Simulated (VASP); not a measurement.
**What goes wrong when the gap of BiPbIO2 is computed with a bad input**

Aim: see how common mistakes in a band-structure run show up, on BiPbIO2. The starting structure is a computed structure from the Materials Project. Cell and atoms stay as given unless a step says otherwise.

Method: Kohn-Sham DFT with plane waves and PAW; LDA, in VASP 6.6.1.

## (1) The starting structure

The structure is tetragonal, space group I4mm (No. 107). The conventional cell has a = 4.073 Å, b = 4.073 Å, c = 13.883 Å, α = 90.00°, β = 90.00°, γ = 90.00°. Bi has 4 O at 2.31 Å and 4 I at 3.63 Å nearest. Pb has 4 O at 2.44 Å and 4 I at 3.69 Å nearest. Nearest to I lie 4 Bi at 3.63 Å and 4 Pb at 3.69 Å. Nearest to O lie 2 Bi at 2.31 Å and 2 Pb at 2.44 Å. Farther neighbours and most contacts between anions are not listed.

Structure file:

```cif
data_structure
_symmetry_space_group_name_H-M 'P 1'
_symmetry_Int_Tables_number 1
_cell_length_a 7.5155
_cell_length_b 7.5155
_cell_length_c 7.5155
_cell_angle_alpha 148.552
_cell_angle_beta 148.552
_cell_angle_gamma 45.071
_cell_volume 115.18
loop_
_atom_site_label
_atom_site_type_symbol
_atom_site_fract_x
_atom_site_fract_y
_atom_site_fract_z
_atom_site_occupancy
Bi1 Bi 0.33422 0.33422 0.00000 1
Pb2 Pb 0.65957 0.65957 0.00000 1
I3 I 0.99335 0.99335 0.00000 1
O4 O 0.25643 0.75643 0.50000 1
O5 O 0.75643 0.25643 0.50000 1
```

## (2) Reference bands

Input file INCAR:

```
SYSTEM = BiPbIO2
PREC = Accurate
ENCUT = 460
EDIFF = 1E-06
NELM = 100
ISMEAR = 0
SIGMA = 0.03
LREAL = .FALSE.
ALGO = Normal
GGA = CA
NBANDS = 39
LORBIT = 11
LWAVE = .FALSE.
LCHARG = .FALSE.
KPAR = 4
```

Input file POSCAR:

```
BiPbIO2
1.0
   -2.0367310000      2.0367310000      6.9416400000
    2.0367310000     -2.0367310000      6.9416400000
    2.0367310000      2.0367310000     -6.9416400000
Bi Pb I O
1 1 1 2
Direct
    0.3342220000      0.3342220000      0.0000000000
    0.6595680000      0.6595680000      0.0000000000
    0.9933470000      0.9933470000      0.0000000000
    0.2564310000      0.7564310000      0.5000000000
    0.7564310000      0.2564310000      0.5000000000
```

Input file KPOINTS:

```
Automatic mesh
0
Gamma
8 8 8
0 0 0
```

Input file KPOINTS_OPT:

```
Line mode
8
Line-mode
Reciprocal
  0.00000000   0.00000000   0.00000000 GAMMA
  0.00000000   0.00000000   0.50000000 X

  0.00000000   0.00000000   0.50000000 X
 -0.04304405   0.04304405   0.50000000 Y

 -0.04304405   0.04304405   0.50000000 Y
 -0.27152203   0.27152203   0.27152203 S

 -0.27152203   0.27152203   0.27152203 S
  0.00000000   0.00000000   0.00000000 GAMMA

  0.00000000   0.00000000   0.00000000 GAMMA
  0.50000000   0.50000000  -0.50000000 Z

  0.50000000   0.50000000  -0.50000000 Z
  0.27152203   0.72847797  -0.27152203 S1

  0.27152203   0.72847797  -0.27152203 S1
  0.00000000   0.50000000   0.00000000 N

  0.00000000   0.50000000   0.00000000 N
  0.25000000   0.25000000   0.25000000 P

  0.25000000   0.25000000   0.25000000 P
  0.50000000   0.50000000  -0.04304405 Y1

  0.50000000   0.50000000  -0.04304405 Y1
  0.50000000   0.50000000  -0.50000000 Z

  0.00000000   0.00000000   0.50000000 X
  0.25000000   0.25000000   0.25000000 P
```

PAW data sets: Bi_d, Pb_d, I and O (LDA family, release 64).

The run is started by

```bash
$ mpirun -np 4 vasp_std
```

What it wrote:

```text
[banner, memory and clock lines left out]
running    4 mpi-ranks, on    1 nodes
 distrk:  each k-point on    1 cores,    4 groups
 distr:  one band on    1 cores,    1 groups

 POSCAR found type information on POSCAR BiPbI O
 POSCAR found :  4 types and       5 ions
 LDA part: xc-table for (Slater(with rela. corr.)+CA(PZ))
 , standard interpolation
 POSCAR, INCAR and KPOINTS ok, starting setup
 FFT: planning ... GRIDC
 FFT: planning ... GRID_SOFT
 FFT: planning ... GRID
 WAVECAR not read
 entering main loop
       N       E                     dE             d eps       ncg     rms          rms(c)
DAV:   1     0.510862943667E+03    0.51086E+03   -0.20498E+04  4602   0.122E+03
DAV:   2     0.362405153700E+02   -0.47462E+03   -0.43861E+03  4726   0.376E+02
DAV:   3    -0.289140973500E+02   -0.65155E+02   -0.62737E+02  5599   0.150E+02
DAV:   4    -0.320154981864E+02   -0.31014E+01   -0.30855E+01  5477   0.347E+01
DAV:   5    -0.321498485879E+02   -0.13435E+00   -0.13433E+00  6656   0.747E+00    0.121E+01
DAV:   6    -0.281111684309E+02    0.40387E+01   -0.11530E+01  6855   0.370E+01    0.608E+00
DAV:   7    -0.278136119593E+02    0.29756E+00   -0.23803E+00  5940   0.992E+00    0.276E+00
DAV:   8    -0.277702645018E+02    0.43347E-01   -0.62267E-01  5458   0.367E+00    0.960E-01
DAV:   9    -0.277555927320E+02    0.14672E-01   -0.17813E-02  7023   0.139E+00    0.315E-01
DAV:  10    -0.277562443706E+02   -0.65164E-03   -0.67951E-03  6070   0.655E-01    0.155E-01
DAV:  11    -0.277560119195E+02    0.23245E-03   -0.99051E-04  7511   0.237E-01    0.360E-02
DAV:  12    -0.277560195862E+02   -0.76667E-05   -0.15951E-04  6023   0.756E-02    0.273E-02
DAV:  13    -0.277560170335E+02    0.25528E-05   -0.19078E-05  6877   0.240E-02    0.908E-03
DAV:  14    -0.277560169152E+02    0.11823E-06   -0.12889E-06  3803   0.888E-03
   1 F= -.27756017E+02 E0= -.27756017E+02  d E =-.140107E-18
 Start KPOINTS_OPT (optional k-point list driver)
k-point batch [1-59\88]
       N       E                     dE             ncg
DAV:   1     0.123064647733E+05   -0.42204E+05     4609
DAV:   2    -0.149048136964E+05   -0.27211E+05     4671
DAV:   3    -0.186266080274E+05   -0.37218E+04     5676
DAV:   4    -0.188062473693E+05   -0.17964E+03     5494
DAV:   5    -0.188137547929E+05   -0.75074E+01     6611
DAV:   6    -0.188139420935E+05   -0.18730E+00     6095
DAV:   7    -0.188139475690E+05   -0.54755E-02     6707
DAV:   8    -0.188139476568E+05   -0.87823E-04     6095
DAV:   9    -0.188139476585E+05   -0.16338E-05     3542
DAV:  10    -0.188139476590E+05   -0.48686E-06     3512
k-point batch [60-88\88]
       N       E                     dE             ncg
DAV:   1     0.270868106112E+05   -0.34468E+05     2262
DAV:   2     0.137899988134E+05   -0.13297E+05     2334
DAV:   3     0.120320965678E+05   -0.17579E+04     2779
DAV:   4     0.119507753443E+05   -0.81321E+02     2701
DAV:   5     0.119472386695E+05   -0.35367E+01     3312
DAV:   6     0.119471534910E+05   -0.85178E-01     3004
DAV:   7     0.119471510084E+05   -0.24827E-02     3336
DAV:   8     0.119471509662E+05   -0.42133E-04     2964
DAV:   9     0.119471509654E+05   -0.80565E-06     1752
```

Run time: 2.6 min. Hardware: 4 MPI ranks of Intel Xeon 6975P-C (Granite Rapids), shared host; peak memory 2.1 GiB.

The logs omit lines about the potential files and the build; timing stands in the text.

From OUTCAR (step 2):

```text
ion  position               nearest neighbor table
   1  0.334  0.334  0.000-   4 2.31   5 2.31   4 2.31   5 2.31   3 3.63   3 3.63   3 3.63   3 3.63
                             2 3.77   2 3.77   2 3.77   2 3.77
   2  0.660  0.660  0.000-   4 2.44   5 2.44   4 2.44   5 2.44   3 3.69   3 3.69   3 3.69   3 3.69
                             1 3.77   1 3.77   1 3.77   1 3.77
   3  0.993  0.993  0.000-   1 3.63   1 3.63   1 3.63   1 3.63   2 3.69   2 3.69   2 3.69   2 3.69

  LATTYP: Found a body centered tetragonal cell.
 ALAT       =     4.0734620000
 C/A-ratio  =     3.4082262213

 Subroutine GETGRP returns: Found  8 space group operations
 (whereof  8 operations were pure point group operations)

The static configuration has the point symmetry C_4v.

 Found     59 irreducible k-points:

   k-points           NKPTS =     59   k-points in BZ     NKDIM =     59   number of bands    NBANDS=     39

   dimension x,y,z NGX =    54 NGY =   54 NGZ =   54
   dimension x,y,z NGXF=   108 NGYF=  108 NGZF=  108

   ENCUT  =  460.0 eV  33.81 Ry    5.81 a.u.  13.14 13.14 13.14*2*pi/ulx,y,z

   NELECT =      48.0000    total number of electrons

 k-points in reciprocal lattice and weights: Automatic mesh
   0.00000000  0.00000000  0.00000000       0.002
   0.12500000 -0.00000000  0.00000000       0.016
   0.25000000 -0.00000000  0.00000000       0.016
   0.37500000 -0.00000000  0.00000000       0.016
   0.50000000 -0.00000000  0.00000000       0.008
   0.12500000  0.12500000  0.00000000       0.016
   0.25000000  0.12500000  0.00000000       0.031
   0.37500000  0.12500000  0.00000000       0.031
   0.50000000  0.12500000  0.00000000       0.031
[...]
-0.37500000 -0.37500000  0.37500000       0.004
   0.50000000  0.50000000  0.50000000       0.002

 average (electrostatic) potential at core
       1-105.9526       2 -91.3420       3 -90.6893       4 -70.6334       5 -70.6334

 E-fermi :   4.6203

 k-point     1 :       0.0000    0.0000    0.0000
  band No.  band energies     occupation
    ...
     20       2.9153      2.00000
     21       2.9153      2.00000
     22       3.9509      2.00000
     23       3.9509      2.00000
     24       3.9512      2.00000
     25       6.1023      0.00000
     26       8.7966      0.00000
     27       9.4897      0.00000
     28       9.4897      0.00000
     29      10.4408      0.00000
    ...

 k-point     2 :       0.1250   -0.0000    0.0000
  band No.  band energies     occupation
    ...
     20       2.8680      2.00000
     21       3.0620      2.00000
     22       3.5996      2.00000
     23       4.0123      2.00000
     24       4.1114      2.00000
     25       6.6021      0.00000
     26       8.5007      0.00000
     27       9.2062      0.00000
     28       9.4214      0.00000
     29      10.2303      0.00000
    ...

 k-point     3 :       0.2500   -0.0000    0.0000
  band No.  band energies     occupation
    ...
     20       2.5599      2.00000
     21       3.1604      2.00000
     22       3.6862      2.00000
     23       4.1717      2.00000
     24       4.1758      2.00000
     25       7.2634      0.00000
     26       8.2890      0.00000
     27       8.8460      0.00000
     28       9.3292      0.00000
     29      10.1501      0.00000
    ...

  Total       -4.2994526     -4.2994526     -3.5316890      0.0000000      0.0000000      0.0000000
  in kB      -59.8045632    -59.8045632    -49.1251177      0.0000000      0.0000000      0.0000000
  external PRESSURE =     -56.2447480 kB  Pullay stress =       0.0000000 kB

  energy-cutoff  :      460.00
  volume of cell :      115.18
      direct lattice vectors                 reciprocal lattice vectors
    -2.036731000  2.036731000  6.941640000     0.000000000  0.245491427  0.072029088
     2.036731000 -2.036731000  6.941640000     0.245491427  0.000000000  0.072029088
     2.036731000  2.036731000 -6.941640000     0.245491427  0.245491427  0.000000000

 POSITION                                       TOTAL-FORCE (eV/Angst)
 -----------------------------------------------------------------------------------
      0.00000      0.00000      4.64010        -0.000000     -0.000000     -0.556119
      0.00000      0.00000      9.15697        -0.000000     -0.000000      0.592364
      0.00000      0.00000     13.79091         0.000000      0.000000     -0.094151
      2.03673     -0.00000      3.56010         0.000000      0.000000      0.028953
     -0.00000      2.03673      3.56010         0.000000      0.000000      0.028953
 -----------------------------------------------------------------------------------
    total drift:                               -0.000001     -0.000001      0.000052

  FREE ENERGIE OF THE ION-ELECTRON SYSTEM (eV)
  ---------------------------------------------------
  free  energy   TOTEN  =       -27.7560169152 eV

  energy  without entropy=      -27.7560169152  energy(sigma->0) =      -27.75601692

 total charge
# of ion       s       p       d       tot
------------------------------------------
    1        1.614   0.907  10.004  12.524
    2        1.463   0.490   9.858  11.810
    3        1.513   2.777   0.010   4.300
    4        1.573   3.356   0.000   4.928
    5        1.573   3.356   0.000   4.928
--------------------------------------------------
tot          7.736  10.885  19.871  38.492

[... 3 further parts left out ...]
```

Spin-orbit coupling is off here; with elements this heavy it can split and shift levels by tenths of an eV, and by up to about 1 eV where a band edge is a 6p state. At this level the cell is under a tension of 5.6 GPa, so at these settings it is away from equilibrium.

The reference gap is 1.662 eV.

## (3) Bands with a cutoff far too low

A slip made on purpose: a cutoff far too low. Against step 2 the input has ENCUT = 180 (also changed: NELM).

Edit INCAR of step 2 so:

```diff
@@ -2,5 +2,5 @@
 PREC = Accurate
-ENCUT = 460
+ENCUT = 180
 EDIFF = 1E-06
-NELM = 100
+NELM = 60
 ISMEAR = 0
```

POSCAR is that of step 2.

KPOINTS is that of step 2.

KPOINTS_OPT is that of step 2.

The run is started by

```bash
$ mpirun -np 4 vasp_std
```

What it wrote:

```text
[... set-up lines as in an earlier step ...]
 entering main loop
       N       E                     dE             d eps       ncg     rms          rms(c)
DAV:   1     0.262012767049E+03    0.26201E+03   -0.13411E+04  5113   0.557E+02
DAV:   2    -0.140478889838E+02   -0.27606E+03   -0.26372E+03  5281   0.224E+02
DAV:   3    -0.296529321108E+02   -0.15605E+02   -0.15462E+02  5466   0.606E+01
DAV:   4    -0.298351575502E+02   -0.18223E+00   -0.18214E+00  5246   0.710E+00
[...]
DAV:  11    -0.273053459839E+02   -0.12068E-04   -0.55231E-05  5323   0.375E-02    0.165E-02
DAV:  12    -0.273053428738E+02    0.31101E-05   -0.93916E-06  5648   0.321E-02    0.589E-03
DAV:  13    -0.273053427313E+02    0.14257E-06   -0.24418E-06  4891   0.129E-02
   1 F= -.27305343E+02 E0= -.27305343E+02  d E =-.168677E-11
 Start KPOINTS_OPT (optional k-point list driver)
k-point batch [1-59\88]
       N       E                     dE             ncg
DAV:   2    -0.184421910465E+05   -0.16442E+05     5226
DAV:   3    -0.194302233886E+05   -0.98803E+03     5511
DAV:   4    -0.194419823671E+05   -0.11759E+02     5290
DAV:   5    -0.194421937415E+05   -0.21137E+00     5423
DAV:   6    -0.194421996098E+05   -0.58683E-02     5357
DAV:   7    -0.194421998012E+05   -0.19139E-03     5518
DAV:   8    -0.194421998078E+05   -0.65502E-05     4092
DAV:   9    -0.194421998084E+05   -0.62650E-06     3487
k-point batch [60-88\88]
       N       E                     dE             ncg
DAV:   1     0.119074026401E+05   -0.26027E+05     2437
DAV:   2     0.392193620046E+04   -0.79855E+04     2658
DAV:   3     0.347765228879E+04   -0.44428E+03     2686
DAV:   4     0.347279681496E+04   -0.48555E+01     2640
DAV:   5     0.347270468228E+04   -0.92133E-01     2689
DAV:   6     0.347270201502E+04   -0.26673E-02     2725
DAV:   7     0.347270192040E+04   -0.94617E-04     2712
DAV:   8     0.347270191694E+04   -0.34593E-05     2205
DAV:   9     0.347270191667E+04   -0.27601E-06     1728
```

It took 22 s on 4 MPI ranks; peak memory 0.93 GiB; 86 s of CPU time.

Parts of OUTCAR (step 3):

```text
  Total      -81.8081397    -81.8081397    -81.7431133      0.0000000      0.0000000      0.0000000
  in kB    -1137.9355717  -1137.9355717  -1137.0310682      0.0000000      0.0000000      0.0000000
  external PRESSURE =   -1137.6340705 kB  Pullay stress =       0.0000000 kB

 POSITION                                       TOTAL-FORCE (eV/Angst)
 -----------------------------------------------------------------------------------
      0.00000      0.00000      4.64010         0.000000      0.000000     -0.722921
      0.00000      0.00000      9.15697        -0.000000     -0.000000      0.885238
      0.00000      0.00000     13.79091         0.000000      0.000000     -0.065313
      2.03673     -0.00000      3.56010         0.000000     -0.000000     -0.048502
     -0.00000      2.03673      3.56010        -0.000000      0.000000     -0.048502
 -----------------------------------------------------------------------------------
    total drift:                                0.000010      0.000010     -0.001271

  FREE ENERGIE OF THE ION-ELECTRON SYSTEM (eV)
  ---------------------------------------------------
  free  energy   TOTEN  =       -27.3053427313 eV

  energy  without entropy=      -27.3053427313  energy(sigma->0) =      -27.30534273

[... 1 part as in an earlier step ...]

[... 2 further parts left out ...]
[key lines of the parts left out:]
E-fermi :   4.6221
```

With a cutoff far too low the gap is 1.503 eV, -0.158 eV from the reference.

## (4) Bands with one electron missing

A slip made on purpose: one electron missing. Against step 2 the input has NELECT = 47 (also changed: NELM).

Edit INCAR of step 3 so:

```diff
@@ -2,3 +2,3 @@
 PREC = Accurate
-ENCUT = 180
+ENCUT = 460
 EDIFF = 1E-06
@@ -15 +15,2 @@
 KPAR = 4
+NELECT = 47
```

POSCAR is that of step 3.

KPOINTS is that of step 3.

KPOINTS_OPT is that of step 3.

The run is started by

```bash
$ mpirun -np 4 vasp_std
```

What it wrote:

```text
[... set-up lines as in an earlier step ...]
 entering main loop
       N       E                     dE             d eps       ncg     rms          rms(c)
DAV:   1     0.493172704282E+03    0.49317E+03   -0.19828E+04  4602   0.117E+03
DAV:   2     0.296684289907E+02   -0.46350E+03   -0.42890E+03  4726   0.369E+02
DAV:   3    -0.330072961640E+02   -0.62676E+02   -0.60398E+02  5599   0.146E+02
DAV:   4    -0.360038291888E+02   -0.29965E+01   -0.29808E+01  5477   0.339E+01
DAV:   5    -0.361347280787E+02   -0.13090E+00   -0.13088E+00  6656   0.732E+00BRMIX: very serious problems
 the old and the new charge density differ
 old charge density:    48.00000 new   47.00000
BRMIX: very serious problems
 the old and the new charge density differ
 old charge density:    48.00000 new   47.00000
BRMIX: very serious problems
 the old and the new charge density differ
 old charge density:    48.00000 new   47.00000
BRMIX: very serious problems
 the old and the new charge density differ
 old charge density:    48.00000 new   47.00000
    0.121E+01
[...]
DAV:  20    -0.319881634099E+02    0.38742E-05   -0.11057E-05  4973   0.101E-02    0.207E-03
DAV:  21    -0.319881634658E+02   -0.55932E-07   -0.81738E-07  3233   0.484E-03
   1 F= -.31988163E+02 E0= -.31986161E+02  d E =-.400546E-02
 Start KPOINTS_OPT (optional k-point list driver)
k-point batch [1-59\88]
       N       E                     dE             ncg
DAV:   1     0.107913214180E+05   -0.42050E+05     4609
DAV:   2    -0.155880022170E+05   -0.26379E+05     4679
DAV:   3    -0.191109305210E+05   -0.35229E+04     5662
DAV:   4    -0.192799709567E+05   -0.16904E+03     5454
[...]
DAV:   8    -0.192873929703E+05   -0.91024E-04     6046
DAV:   9    -0.192873929720E+05   -0.16867E-05     3511
DAV:  10    -0.192873929725E+05   -0.52224E-06     3512
k-point batch [60-88\88]
       N       E                     dE             ncg
DAV:   1     0.256291035330E+05   -0.34007E+05     2262
DAV:   2     0.127583755025E+05   -0.12871E+05     2334
DAV:   3     0.110933485914E+05   -0.16650E+04     2810
DAV:   4     0.110159107229E+05   -0.77438E+02     2678
DAV:   5     0.110124774732E+05   -0.34332E+01     3358
DAV:   6     0.110123938157E+05   -0.83657E-01     2911
DAV:   7     0.110123908005E+05   -0.30152E-02     3391
DAV:   8     0.110123907578E+05   -0.42725E-04     2895
DAV:   9     0.110123907569E+05   -0.86657E-06     1760
```

It took 2.7 min on 4 MPI ranks; peak memory 2.2 GiB.

Parts of OUTCAR (step 4):

```text
  Total      -16.7227322    -16.7227322    -14.8648123      0.0000000     -0.0000000      0.0000000
  in kB     -232.6100057   -232.6100057   -206.7666954      0.0000000     -0.0000000      0.0000000
  external PRESSURE =    -223.9955689 kB  Pullay stress =       0.0000000 kB

 POSITION                                       TOTAL-FORCE (eV/Angst)
 -----------------------------------------------------------------------------------
      0.00000      0.00000      4.64010         0.000000      0.000000     -0.748891
      0.00000      0.00000      9.15697         0.000000      0.000000      0.978651
      0.00000      0.00000     13.79091        -0.000000     -0.000000      0.258276
      2.03673     -0.00000      3.56010        -0.000000     -0.000000     -0.244018
     -0.00000      2.03673      3.56010        -0.000000     -0.000000     -0.244018
 -----------------------------------------------------------------------------------
    total drift:                               -0.000001     -0.000001     -0.000220

  FREE ENERGIE OF THE ION-ELECTRON SYSTEM (eV)
  ---------------------------------------------------
  free  energy   TOTEN  =       -31.9881634658 eV

  energy  without entropy=      -31.9841580108  energy(sigma->0) =      -31.98616074

[... 2 parts as in an earlier step ...]

[... 1 further part left out ...]
[key lines of the parts left out:]
E-fermi :   4.0596
```

With one electron missing there is no gap to read, since by its occupations the run counts as a metal (its levels may still leave one).

[end of part 1 of 2]

[Lines on the potential files, build, host, timing and source positions are cut from VASP's logs without a mark.]

[Logs are printed without paths, hosts, clocks, repeated set-up lines and the standing remarks that a program may print on its own settings, such as how far it seeks lower states.]

[Hosts, paths, dates, database ids (printed as entryN), source tags and the programs' standing remarks are cut or masked in the printed files.]
